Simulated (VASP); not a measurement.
# Cs2AgSbBr6 (Fm-3m) in VASP: settings compared, part 3 of 3

VASP 6.6.1. Earlier steps stand in the parts before.

## 5. Relaxation of cell and atoms, PBE

This run uses another cell than the first one, of 36.72 Å³/atom, 0.997 times its volume.

Contents of INCAR:

```
SYSTEM = Cs2AgSbBr6
  ALGO = Normal
  EDIFF = 1E-7
  EDIFFG = -0.005
  ENCUT = 600
  GGA = PE
  IBRION = 2
  ISIF = 3
  ISMEAR = 0
  KPAR = 2
  LASPH = .True.
  LCHARG = .False.
  LREAL = .False.
  LWAVE = .False.
  NELM = 80
  NSW = 90
  PREC = Accurate
  SIGMA = 0.03
```

Contents of KPOINTS:

```
k-points
0
Gamma
  4 4 4
  0 0 0
```

Contents of POSCAR:

```
Cs2AgSbBr6                              
1.0
   -0.0000000000      5.6834848008      5.6834848008
    5.6834848008      0.0000000000      5.6834848008
    5.6834848008      5.6834848008     -0.0000000000
  Cs              Ag              Sb              Br            
     2     1     1     6
Direct
     0.7500000000000000    0.7500000000000000    0.7500000000000000
     0.2500000000000000    0.2500000000000000    0.2500000000000000
     0.5000000000000000    0.5000000000000000    0.5000000000000000
     0.0000000000000000    0.0000000000000000    0.0000000000000000
     0.7512628323059214    0.2487371676940786    0.2487371676940786
     0.2487371676940786    0.2487371676940786    0.7512628323059214
     0.2487371676940786    0.7512628323059214    0.7512628323059214
     0.2487371676940786    0.7512628323059214    0.2487371676940786
     0.7512628323059214    0.2487371676940786    0.7512628323059214
     0.7512628323059214    0.7512628323059214    0.2487371676940786
```

Potentials or basis: VASP PAW PBE potentials, release 64 (Cs_sv, Ag, Sb, Br).

Started as:

```
$ cat potpaw_PBE.64/Cs_sv/POTCAR potpaw_PBE.64/Ag/POTCAR potpaw_PBE.64/Sb/POTCAR potpaw_PBE.64/Br/POTCAR > POTCAR
$ mpirun -np 2 vasp_std > vasp.out
```

OUTCAR:

```text
SYSTEM = Cs2AgSbBr6
   EDIFF = 1E-7
   EDIFFG = -0.005
   ENCUT = 600
   GGA = PE
   IBRION = 2
   ISIF = 3
   ISMEAR = 0
   LASPH = .True.
   LREAL = .False.
   NELM = 80
   NSW = 90
   PREC = Accurate

 ion  position               nearest neighbor table
   1  0.750  0.750  0.750-
   2  0.250  0.250  0.250-
   3  0.500  0.500  0.500-   5 2.86   6 2.86   7 2.86   8 2.86   9 2.86  10 2.86
   4  0.000  0.000  0.000-   5 2.83   6 2.83   7 2.83   8 2.83   9 2.83  10 2.83
   5  0.751  0.249  0.249-   4 2.83   3 2.86
   6  0.249  0.249  0.751-   4 2.83   3 2.86
   7  0.249  0.751  0.751-   4 2.83   3 2.86
   8  0.249  0.751  0.249-   4 2.83   3 2.86
   9  0.751  0.249  0.751-   4 2.83   3 2.86
  10  0.751  0.751  0.249-   4 2.83   3 2.86

  LATTYP: Found a face centered cubic cell.
 ALAT       =    11.3669696016

  Lattice vectors:

 A1 = (   0.0000000000,   5.6834848008,   5.6834848008)
 A2 = (   5.6834848008,   0.0000000000,   5.6834848008)
 A3 = (   5.6834848008,   5.6834848008,   0.0000000000)

Analysis of symmetry for initial positions (statically):
=====================================================================
 Subroutine PRICEL returns:
 Original cell was already a primitive cell.

 Routine SETGRP: Setting up the symmetry group for a
 face centered cubic supercell.

 Subroutine GETGRP returns: Found 48 space group operations
 (whereof 48 operations were pure point group operations)
 out of a pool of 48 trial point group operations.

The static configuration has the point symmetry O_h .

Analysis of symmetry for dynamics (positions and initial velocities):
=====================================================================
 Subroutine PRICEL returns:
 Original cell was already a primitive cell.

 Routine SETGRP: Setting up the symmetry group for a
 face centered cubic supercell.

[... 190 lines left out ...]
  ---------------------------------------------------
  free  energy   TOTEN  =       -29.3868025212 eV

  energy  without entropy=      -29.3868025212  energy(sigma->0) =      -29.38680252

--------------------------------------- Ionic step        2  -------------------------------------------

 number of electron      76.0000002 magnetization

 Free energy of the ion-electron system (eV)
  ---------------------------------------------------
  ext. energy  EPLUGINS =         0.00000000
  ---------------------------------------------------
  free energy    TOTEN  =       -29.38682251 eV

  energy without entropy =      -29.38682251  energy(sigma->0) =      -29.38682251

 E-fermi :   1.3437     XC(G=0):  -7.9463

 val. band max:        1.1592824314   @ k =   0.5000   0.5000   0.0000
 cond. band min:       2.0403861850   @ k =   0.5000   0.0000   0.0000
 fundamental gap:      0.8811037536
 Fermi energy:         1.3436581874

 k-point     1 :       0.0000    0.0000    0.0000
  band No.  band energies     occupation
      1     -19.7246      2.00000
      2     -19.7195      2.00000
      3     -13.5232      2.00000
      4     -13.0498      2.00000
      5     -13.0498      2.00000
      6     -13.0498      2.00000
[... 373 lines left out ...]
     44       6.7716      0.00000
     45       6.9399      0.00000

------------------------ aborting loop because EDIFF is reached ----------------------------------------

  FORCE on cell =-STRESS in cart. coord.  units (eV):
  Direction    XX          YY          ZZ          XY          YZ          ZX
  --------------------------------------------------------------------------------------
  -------------------------------------------------------------------------------------
  Total        0.0031112      0.0031112      0.0031112     -0.0000000      0.0000000     -0.0000000
  in kB        0.0135683      0.0135683      0.0135683     -0.0000000      0.0000000     -0.0000000
  external PRESSURE =       0.0135683 kB  Pullay stress =       0.0000000 kB

 VOLUME and BASIS-vectors are now :
 -----------------------------------------------------------------------------
  energy-cutoff  :      600.00
  volume of cell :      367.38
      direct lattice vectors                 reciprocal lattice vectors
     0.000000000  5.684550311  5.684550311    -0.087957705  0.087957705  0.087957705
     5.684550311  0.000000000  5.684550311     0.087957705 -0.087957705  0.087957705
     5.684550311  5.684550311 -0.000000000     0.087957705  0.087957705 -0.087957705

 POSITION                                       TOTAL-FORCE (eV/Angst)
 -----------------------------------------------------------------------------------
      8.52683      8.52683      8.52683         0.000000     -0.000000     -0.000000
      2.84228      2.84228      2.84228        -0.000000     -0.000000     -0.000000
      5.68455      5.68455      5.68455         0.000000     -0.000000     -0.000000
      5.68455      5.68455     -0.00000         0.000000     -0.000000      0.000000
      2.82823      5.68455      5.68455         0.002636     -0.000000     -0.000000
      5.68455      5.68455      2.82823         0.000000     -0.000000      0.002636
      8.54087      5.68455      5.68455        -0.002636     -0.000000      0.000000
      5.68455      2.82823      5.68455         0.000000      0.002636     -0.000000
      5.68455      8.54087      5.68455         0.000000     -0.002636      0.000000
      5.68455      5.68455      8.54087         0.000000     -0.000000     -0.002636
 -----------------------------------------------------------------------------------
    total drift:                                0.000000      0.000000     -0.000000

  FREE ENERGIE OF THE ION-ELECTRON SYSTEM (eV)
  ---------------------------------------------------
  free  energy   TOTEN  =       -29.3868225122 eV

  energy  without entropy=      -29.3868225122  energy(sigma->0) =      -29.38682251

 reached required accuracy - stopping structural energy minimisation
```

Wall time 2.6 min (2 MPI ranks of AMD EPYC 9R14 (Zen 4), shared host); peak memory 0.66 GiB.

Results:

| Property | Result |
| --- | --- |
| Free energy | -29.3868 eV |
| Relaxed volume | 36.74 Å³/atom |
| Relaxed cell | a = 8.039 Å, b = 8.039 Å, c = 8.039 Å, α = 60.00°, β = 60.00°, γ = 60.00° |
| Space group after relaxing (to 0.05 Å) | Fm-3m (No. 225) |
| Energy gained by relaxing | 0.0 meV/atom |
| Ionic steps | 2 |
| Pressure after relaxing | 0.0 GPa |
| Band gap on the k mesh | 0.88 eV, indirect (least direct gap 2.02 eV) |

Forces on the atoms (eV/Å):
```
Cs   0.000  0.000  0.000
Cs   0.000  0.000  0.000
Ag   0.000  0.000  0.000
Sb   0.000  0.000  0.000
Br   0.003  0.000  0.000
Br   0.000  0.000  0.003
Br  -0.003  0.000  0.000
Br   0.000  0.003  0.000
Br   0.000 -0.003  0.000
Br   0.000  0.000 -0.003
```

Final structure:
```yaml
crystal:
  lattice:
    - [0.00000, 5.68455, 5.68455]
    - [5.68455, 0.00000, 5.68455]
    - [5.68455, 5.68455, 0.00000]
  atoms:
    - { symbol: Cs, position: [0.75000, 0.75000, 0.75000] }
    - { symbol: Cs, position: [0.25000, 0.25000, 0.25000] }
    - { symbol: Ag, position: [0.50000, 0.50000, 0.50000] }
    - { symbol: Sb, position: [0.00000, 0.00000, 0.00000] }
    - { symbol: Br, position: [0.75124, 0.24876, 0.24876] }
    - { symbol: Br, position: [0.24876, 0.24876, 0.75124] }
    - { symbol: Br, position: [0.24876, 0.75124, 0.75124] }
    - { symbol: Br, position: [0.24876, 0.75124, 0.24876] }
    - { symbol: Br, position: [0.75124, 0.24876, 0.75124] }
    - { symbol: Br, position: [0.75124, 0.75124, 0.24876] }
```

Caveat: spin-orbit coupling is left out, which moves the levels of the heavy elements. A k mesh can miss the band edges.
